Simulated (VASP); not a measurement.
# K2Sc4F13 (a cell with a defect) in VASP: notebook, part 2 of 2

VASP 6.6.1. Earlier steps stand in the parts before.

## 4. Single point, PBEsol

INCAR reads:

```
SYSTEM = K2Sc4F13
PREC     = Accurate       ! precision mode
ENCUT    = 520            ! plane-wave cutoff, eV
EDIFF    = 1E-6           ! SCF threshold, eV
ISMEAR   = -1             ! smearing method
SIGMA    = 0.05           ! smearing width, eV
LREAL    = Auto         
LASPH    = .TRUE.         ! aspherical terms in the spheres
NELM     = 100            ! most SCF steps
ALGO     = Normal         ! electronic algorithm
ISIF     = 2              ! what is computed and relaxed
LWAVE    = .FALSE.        ! write WAVECAR
LCHARG   = .FALSE.        ! write CHGCAR
GGA      = PS             ! functional
NBANDS   = 92             ! bands
```

KPOINTS reads:

```
regular mesh
0
G
  2 2 1
  0 0 0
```

POSCAR reads:

```
K2Sc4F13
1.0
    3.2720680000     -5.2948110000      0.0000000000
    3.2720680000      5.2948110000      0.0000000000
    0.0000000000      0.0000000000      8.0966900000
K Sc F
2 4 13
Direct
    0.0061855455      0.0704937900     -0.0242568259
   -0.0188881358      0.0152207304      0.4764292569
    0.3862173565      0.6442624501      0.2306992117
    0.6512259095      0.2384255281      0.2346884962
    0.2821974419      0.6818717645      0.7241230676
    0.6593914172      0.2848737998      0.7294338798
    0.2450033394      0.6617320952     -0.0071757718
    0.6678473923      0.2889481266     -0.0324947602
    0.3199509333     -0.0137531404      0.2935767579
    0.7475890412      0.8702563092      0.2232023209
    0.0245110169      0.3953457832      0.1912262912
    0.5140604571      0.4369283366      0.3305795331
    0.3261087477      0.6871036916      0.4717236303
    0.7473961888      0.2865676531      0.4700439315
    0.3391406536      0.0640600134      0.6452266296
    0.5907441489      0.9425980677      0.8075275205
   -0.0165617495      0.2938176012      0.7447734815
    0.9487307418      0.6723847117      0.7201584845
    0.4470661877      0.4688988839      0.7714757512
```

Launch:

```
cat potpaw_PBE.64/K_sv/POTCAR potpaw_PBE.64/Sc_sv/POTCAR potpaw_PBE.64/F/POTCAR > POTCAR
mpirun -np 1 vasp_std > vasp.out
```

Run time: 5.4 min. Hardware: 1 thread of Intel Xeon Platinum 8375C at 2.90GHz (Ice Lake), shared host; peak memory 0.38 GiB.

The run converged. Its results:

| Item | Value |
| --- | --- |
| Free energy | -120.5064 eV |
| Pressure | 0.7 GPa |
| Largest force | 2.095 eV/Å |

Forces in eV/Å, atoms in the order of the input:
```
K   -0.053 -0.694 -0.024
K    0.227 -0.348  0.450
Sc  -0.116  1.641 -0.696
Sc   0.047 -0.565 -0.677
Sc  -0.634  0.133  0.766
Sc   0.659  1.097 -0.923
F    0.941 -0.120 -0.598
F    0.088  0.341  2.065
F    0.021 -0.500 -1.357
F   -0.322  1.121 -0.408
F   -0.694 -0.187  1.200
F   -0.012  0.815 -0.063
F   -0.539 -0.551  0.923
F    0.163 -0.800  0.831
F   -0.755 -0.388  0.226
F   -0.132 -0.700 -0.570
F    0.981 -0.229 -0.746
F   -0.237 -0.094 -0.077
F    0.368  0.030 -0.322
```

Stress tensor (GPa, compression positive):
```
 0.69  0.68 -0.23
 0.68  1.31 -0.45
-0.23 -0.45  0.18
```

Levels at points of the mesh, in eV from the Fermi level:
| k point | band 74 | band 75 | band 76 | band 77 | band 78 | band 79 |
| --- | --- | --- | --- | --- | --- | --- |
| (0.00, 0.00, 0.00) | -5.97 | -5.84 | -5.43 | -0.16 | 0.00 | 0.43 |
| (0.50, 0.00, 0.00) | -5.97 | -5.84 | -5.46 | 0.02 | 0.11 | 0.35 |
| (0.00, 0.50, 0.00) | -5.93 | -5.82 | -5.44 | 0.17 | 0.31 | 0.41 |
| (0.50, 0.50, 0.00) | -5.97 | -5.80 | -5.42 | 0.21 | 0.28 | 0.39 |

Caveat: the k points lie up to 0.78 Å⁻¹ apart; the PAW data sets were made with another functional, which shifts forces and pressure a little; an odd number of electrons without spin polarisation forces a metal; a magnetic or distorted state may lie lower.

## 5. Single point, PBEsol

INCAR reads:

```
ALGO = Normal ; EDIFF = 1E-6
ENCUT = 520 ; GGA = PS
ISIF = 2 ; ISMEAR = -1
LASPH = True ; LCHARG = True
LELF = True ; LREAL = Auto
LVHAR = True ; LWAVE = False
NBANDS = 92 ; NELM = 100
PREC = Accurate ; SIGMA = 0.05
```

KPOINTS reads:

```
k-points
0
Gamma
  2 2 1
```

POSCAR reads:

```
K2Sc4F13
1.0
    3.2720680000     -5.2948110000      0.0000000000
    3.2720680000      5.2948110000      0.0000000000
    0.0000000000      0.0000000000      8.0966900000
K Sc F
2 4 13
Direct
   -0.0734186995     -0.0986131776     -0.0113626680
    0.0891727392      0.1062082859      0.5095909563
    0.2986345522      0.5807787118      0.2501022023
    0.6874778738      0.2074607400      0.2333793192
    0.3159815390      0.7294429449      0.7623238632
    0.7245917184      0.3280147678      0.7100185384
    0.2726813043      0.7338686819      0.0061877137
    0.6416343717      0.2629617430      0.0196994080
    0.3508508214     -0.0493900938      0.2878830732
    0.7254793630      0.8518105956      0.2621194587
   -0.0031361223      0.2395920884      0.1742934458
    0.4440356649      0.3544196239      0.2639720676
    0.3502308621      0.7064097701      0.4912995310
    0.6554454771      0.2332585473      0.4963509780
    0.3506776967      0.0722352745      0.7228879950
    0.6552636741      0.9795434265      0.7292609696
    0.0496517155      0.3290384585      0.7803312218
    0.9983761070      0.6423294040      0.7054611205
    0.5979319831      0.5820862806      0.7830236800
```

Launch:

```
cat potpaw_PBE.64/K_sv/POTCAR potpaw_PBE.64/Sc_sv/POTCAR potpaw_PBE.64/F/POTCAR > POTCAR
mpirun -np 1 vasp_std > vasp.out
```

Wall time 5.3 min (1 thread of Intel Xeon Platinum 8375C at 2.90GHz (Ice Lake), shared host); peak memory 0.37 GiB.

Results (log left out):

```yaml
Free_energy: -118.7090 eV
Pressure: 3.2 GPa
Largest_force: 3.769 eV/Å
```

Forces on the atoms (eV/Å):
```
K    0.059 -0.266 -0.395
K   -0.509 -0.388 -0.309
Sc   1.936  0.734  0.118
Sc  -2.197  0.353  2.582
Sc   1.514 -3.011 -0.822
Sc  -1.196  0.723  3.500
F   -0.283 -0.508  0.388
F    0.266  0.413 -2.827
F   -0.788 -0.411 -1.188
F   -0.848  1.083 -0.054
F    2.642 -0.706 -0.083
F    0.645  1.242  0.234
F   -1.377 -1.041  1.089
F    0.430 -0.186 -2.293
F   -0.551  0.864  0.685
F    0.712 -1.203  0.541
F    0.183 -0.505  0.017
F    0.555  2.869 -1.077
F   -1.193 -0.057 -0.104
```

Stress tensor (GPa, compression positive):
```
 2.56 -1.16 -0.83
-1.16  3.26 -2.01
-0.83 -2.01  3.70
```

Levels at points of the mesh, in eV from the Fermi level:
| k point | band 74 | band 75 | band 76 | band 77 | band 78 | band 79 |
| --- | --- | --- | --- | --- | --- | --- |
| (0.00, 0.00, 0.00) | -5.19 | -5.01 | -4.62 | -0.25 | 0.53 | 0.77 |
| (0.50, 0.00, 0.00) | -5.16 | -5.10 | -4.64 | 0.06 | 0.44 | 0.71 |
| (0.00, 0.50, 0.00) | -5.24 | -5.08 | -4.66 | 0.09 | 0.54 | 0.73 |
| (0.50, 0.50, 0.00) | -5.27 | -5.02 | -4.67 | -0.03 | 0.44 | 0.74 |

Caveat: the k points lie up to 0.78 Å⁻¹ apart; the PAW data sets were made with another functional, which shifts forces and pressure a little; an odd number of electrons without spin polarisation forces a metal; a magnetic or distorted state may lie lower.
